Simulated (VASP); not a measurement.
# Ga2Cu (P4/mmm) in VASP: notebook

Runs on Ga2Cu. Level: PBEsol. Tasks: single point.

Everything below comes from runs of VASP 6.6.1. Logs are shortened: lines on timing, memory, paths and dates and some standing lists are left out, and cuts for length are marked.

### Step 1. The cell of the first run

The structure is tetragonal, space group P4/mmm (No. 123). Conventional cell: a = 2.839 Å, b = 2.839 Å, c = 5.858 Å, α = 90.00°, β = 90.00°, γ = 90.00°. Ga (site symmetry 4mm) has 5 Ga at 2.40 to 2.84 Å and 4 Cu at 2.65 Å within 3.2 Å. Cu (site symmetry 4/mmm) has 8 Ga at 2.65 Å and 4 Cu at 2.84 Å within 3.5 Å.

### Step 2. Single point, PBEsol (15.74 Å³/atom)

File INCAR:

```
SYSTEM = Ga2Cu
  PREC = Accurate
  ENCUT = 520
  EDIFF = 1E-7
  ISMEAR = -1
  SIGMA = 0.08
  LREAL = .False.
  LASPH = .True.
  NELM = 100
  ALGO = Normal
  ISIF = 2
  LWAVE = .False.
  LCHARG = .True.
  GGA = PS
  LELF = .True.
  LVHAR = .True.
  NBANDS = 26
```

File KPOINTS:

```
regular mesh
0
Gamma
  14 14 7
  0 0 0
```

File POSCAR:

```
Ga2Cu
1.0
    2.8394020624      0.0000000000      0.0000000000
    0.0000000000      2.8394020624      0.0000000000
    0.0000000000      0.0000000000      5.8583988136
Ga Cu
2 1
Direct
    0.5000000000      0.5000000000      0.2950000000
    0.5000000000      0.5000000000      0.7050000000
    0.0000000000      0.0000000000      0.0000000000
```

Potentials or basis: VASP PAW PBE potentials, release 64 (Ga_d, Cu).

Launch:

```bash
> cat potpaw_PBE.64/Ga_d/POTCAR potpaw_PBE.64/Cu/POTCAR > POTCAR
> mpirun -np 1 vasp_std > vasp.out
```

OUTCAR:

```text
SYSTEM = Ga2Cu
   PREC = Accurate
   ENCUT = 520
   EDIFF = 1E-7
   ISMEAR = -1
   LREAL = .False.
   LASPH = .True.
   NELM = 100
   ISIF = 2
   GGA = PS

 ion  position               nearest neighbor table
   1  0.500  0.500  0.295-   2 2.40   3 2.65   3 2.65   3 2.65   3 2.65
   2  0.500  0.500  0.705-   1 2.40   3 2.65   3 2.65   3 2.65   3 2.65
   3  0.000  0.000  0.000-   1 2.65   2 2.65   1 2.65   2 2.65   1 2.65   2 2.65   1 2.65   2 2.65

  LATTYP: Found a simple tetragonal cell.
 ALAT       =     2.8394020624
 C/A-ratio  =     2.0632508834

  Lattice vectors:

 A1 = (   2.8394020624,   0.0000000000,   0.0000000000)
 A2 = (   0.0000000000,   2.8394020624,   0.0000000000)
 A3 = (   0.0000000000,   0.0000000000,   5.8583988136)

Analysis of symmetry for initial positions (statically):
=====================================================================
 Subroutine PRICEL returns:
 Original cell was already a primitive cell.

 Routine SETGRP: Setting up the symmetry group for a
 simple tetragonal supercell.

 Subroutine GETGRP returns: Found 16 space group operations
 (whereof 16 operations were pure point group operations)
 out of a pool of 16 trial point group operations.

The static configuration has the point symmetry D_4h.

Analysis of symmetry for dynamics (positions and initial velocities):
=====================================================================
 Subroutine PRICEL returns:
 Original cell was already a primitive cell.

 Routine SETGRP: Setting up the symmetry group for a
 simple tetragonal supercell.

 Subroutine GETGRP returns: Found 16 space group operations
 (whereof 16 operations were pure point group operations)
 out of a pool of 16 trial point group operations.

The dynamic configuration has the point symmetry D_4h.

 Subroutine INISYM returns: Found 16 space group operations
 (whereof 16 operations are pure point group operations),
 and found     1 'primitive' translations

----------------------------------------------------------------------------------------

                                     Primitive cell

  volume of cell :      47.2316

  direct lattice vectors                    reciprocal lattice vectors
     2.839402062  0.000000000  0.000000000     0.352186826  0.000000000  0.000000000
     0.000000000  2.839402062  0.000000000     0.000000000  0.352186826  0.000000000
     0.000000000  0.000000000  5.858398814     0.000000000  0.000000000  0.170695105

  length of vectors
[... 83 lines left out ...]
   NELM   =    100;   NELMIN=  2; NELMDL= -5     # of ELM steps
   EDIFF  = 0.1E-06   stopping-criterion for ELM
   LREAL  =      F    real-space projection
   EDIFFG = 0.1E-05   stopping-criterion for IOM
   NSW    =      0    number of steps for IOM
   IBRION =     -1    ionic relax: 0-MD 1-quasi-New 2-CG
   NFREE  =      0    steps in history (QN), initial steepest desc. (CG)
   ISIF   =      2    stress and relaxation
   ISYM   =      2    0-nonsym 1-usesym 2-fastsym
   POTIM  = 0.5000    time-step for ionic-motion
   TEBEG  =    0.0;   TEEND  =   0.0 temperature during run
   PSTRESS=    0.0 pullay stress
   NELECT =      37.0000    total number of electrons
   NUPDOWN=      -1.0000    fix difference up-down
   EMIN   =  10.00;   EMAX   =-10.00  energy-range for DOS
   EFERMI =   0.00;   METHOD = LEGACY
   ISMEAR =    -1;   SIGMA  =   0.08  broadening in eV -4-tet -1-fermi 0-gaus
   EFERMI_NEDOS =   21; number of points for ismear=-14 and -15
   IALGO  =     38    algorithm
   IMIX   =      4    mixing-type and parameters
     AMIX     =   0.40;   BMIX     =  1.00
     AMIX_MAG =   1.60;   BMIX_MAG =  1.00
  volume/ion in A,a.u.               =      15.74       106.24
  Fermi-wavevector in a.u.,A,eV,Ry     =   1.509146  2.851872 30.987550  2.277521
  Thomas-Fermi vector in A             =   2.619506
   LORBIT       =      0    0 simple, 1 ext, 2 COOP (PROOUT), +10 PAW based schemes
   GGA     = PS    functional components
   LHFCALC =     F    Hartree Fock is set to
   AEXX    =    0.0000 exact exchange contribution
   IVDW    =     0    specifies the selected vdW correction
   LEPSILON=     F    determine dielectric tensor
   LRPA    =     F    only Hartree local field effects (RPA)
 non-spin polarized calculation
  energy-cutoff  :      520.00
  volume of cell :       47.23
 maximum number of plane-waves:      1298
 NGX is ok and might be reduce to    24
   NGX = 11   NGY = 11   NGZ = 21

 number of electron      37.0000007 magnetization

 Free energy of the ion-electron system (eV)
  ---------------------------------------------------
  ext. energy  EPLUGINS =         0.00000000
  ---------------------------------------------------
  free energy    TOTEN  =       -11.23407089 eV

  energy without entropy =      -11.21563389  energy(sigma->0) =      -11.22485239

 E-fermi :   6.3529     XC(G=0): -11.7872

 val. band max:        6.3494716923   @ k =   0.4286   0.0714   0.1429
 cond. band min:       6.3610527289   @ k =   0.3571   0.2143   0.4286
 fundamental gap:      0.0115810366
 Fermi energy:         6.3528633305

 k-point     1 :       0.0000    0.0000    0.0000
  band No.  band energies     occupation
      1      -8.8721      2.00000
      2      -8.7897      2.00000
      3      -8.7339      2.00000
      4      -8.5440      2.00000
      5      -8.5440      2.00000
      6      -8.4292      2.00000
[... 685 lines left out ...]
     25      15.9533      0.00000
     26      16.3456      0.00000

 [... further k-points ...]

------------------------ aborting loop because EDIFF is reached ----------------------------------------

  FORCE on cell =-STRESS in cart. coord.  units (eV):
  Direction    XX          YY          ZZ          XY          YZ          ZX
  --------------------------------------------------------------------------------------
  -------------------------------------------------------------------------------------
  Total       -1.5661274     -1.5661274     -0.5856423      0.0000000     -0.0000000      0.0000000
  in kB      -53.1257353    -53.1257353    -19.8659947      0.0000000     -0.0000000      0.0000000
  external PRESSURE =     -42.0391551 kB  Pullay stress =       0.0000000 kB

 VOLUME and BASIS-vectors are now :
 -----------------------------------------------------------------------------
  energy-cutoff  :      520.00
  volume of cell :       47.23
      direct lattice vectors                 reciprocal lattice vectors
     2.839402062  0.000000000  0.000000000     0.352186826  0.000000000  0.000000000
     0.000000000  2.839402062  0.000000000     0.000000000  0.352186826  0.000000000
     0.000000000  0.000000000  5.858398814     0.000000000  0.000000000  0.170695105

 POSITION                                       TOTAL-FORCE (eV/Angst)
 -----------------------------------------------------------------------------------
      1.41970      1.41970      1.72823         0.000000      0.000000     -1.013300
      1.41970      1.41970      4.13017         0.000000     -0.000000      1.013300
      0.00000      0.00000      0.00000         0.000000      0.000000      0.000000
 -----------------------------------------------------------------------------------
    total drift:                                0.000000     -0.000000      0.000000

  FREE ENERGIE OF THE ION-ELECTRON SYSTEM (eV)
  ---------------------------------------------------
  free  energy   TOTEN  =       -11.2340708884 eV

  energy  without entropy=      -11.2156338852  energy(sigma->0) =      -11.22485239
```

Wall time 2 min (1 thread of Intel Xeon Platinum 8259CL at 2.50GHz (Skylake/Cascade Lake), shared host); peak memory 0.29 GiB.

Results:

| Quantity | Value |
| --- | --- |
| Free energy | -11.2341 eV |
| Pressure | -4.2 GPa |
| Largest force | 1.013 eV/Å |
| Band gap on the k mesh | zero (an odd number of electrons rules out a gap without spin polarisation) |

Forces on the atoms (eV/Å):
```
Ga   0.000  0.000 -1.013
Ga   0.000  0.000  1.013
Cu   0.000  0.000  0.000
```

Caveat: the cell stands under tension; the PAW data sets were made with another functional, which shifts forces and pressure a little.

### Step 3. Single point, PBEsol (16.21 Å³/atom)

This run uses another cell than the first one, of 16.21 Å³/atom.

File INCAR:

```
PREC = Accurate
ENCUT = 520
EDIFF = 1E-7
ISMEAR = -1
SIGMA = 0.08
LREAL = F
LASPH = T
NELM = 100
ALGO = Normal
ISIF = 2
LWAVE = F
LCHARG = F
GGA = PS
NBANDS = 26
```

File KPOINTS:

```
Automatic mesh
0
Gamma
  14 14 7
```

File POSCAR:

```
Ga2Cu
1.0
    2.8672411128      0.0000000000      0.0000000000
    0.0000000000      2.8672411128      0.0000000000
    0.0000000000      0.0000000000      5.9158377589
Ga Cu
2 1
Direct
    0.5000000000      0.5000000000      0.2950000000
    0.5000000000      0.5000000000      0.7050000000
    0.0000000000      0.0000000000      0.0000000000
```

Potentials or basis: VASP PAW PBE potentials, release 64 (Ga_d, Cu).

Launch:

```bash
> cat potpaw_PBE.64/Ga_d/POTCAR potpaw_PBE.64/Cu/POTCAR > POTCAR
> mpirun -np 1 vasp_std > vasp.out
```

It took 1.9 min on 1 thread of Intel Xeon Platinum 8259CL at 2.50GHz (Skylake/Cascade Lake), shared host; peak memory 0.29 GiB.

It converged, with:

```yaml
Free_energy: -11.1889 eV
Pressure: -6.2 GPa
Largest_force: 0.986 eV/Å
Band_gap_on_the_k_mesh: zero (an odd number of electrons rules out a gap without spin polarisation)
```

Forces in eV/Å, atoms in the order of the input:
```
Ga   0.000  0.000 -0.986
Ga   0.000  0.000  0.986
Cu   0.000  0.000  0.000
```

Stress tensor (GPa, compression positive):
```
-7.13  0.00  0.00
 0.00 -7.13  0.00
 0.00  0.00 -4.44
```

Levels at points of the mesh, in eV from the Fermi level:
| k point | band 15 | band 16 | band 17 | band 18 | band 19 | band 20 | band 21 | band 22 |
| --- | --- | --- | --- | --- | --- | --- | --- | --- |
| (0.00, 0.00, 0.00) | -3.13 | -3.09 | -3.09 | -2.77 | 6.15 | 6.44 | 6.44 | 8.61 |
| (0.50, 0.00, 0.00) | -3.16 | -2.99 | -2.25 | -2.24 | -1.99 | -0.90 | 1.80 | 10.05 |
| (0.50, 0.50, 0.00) | -2.45 | -2.14 | -1.92 | -1.92 | 1.10 | 2.34 | 2.52 | 2.52 |

Caveat: the cell stands under tension; the PAW data sets were made with another functional, which shifts forces and pressure a little.

(Part 1 of 2 ends here.)

The gap in the log of VASP goes by the Fermi energy; the results here count the filled bands.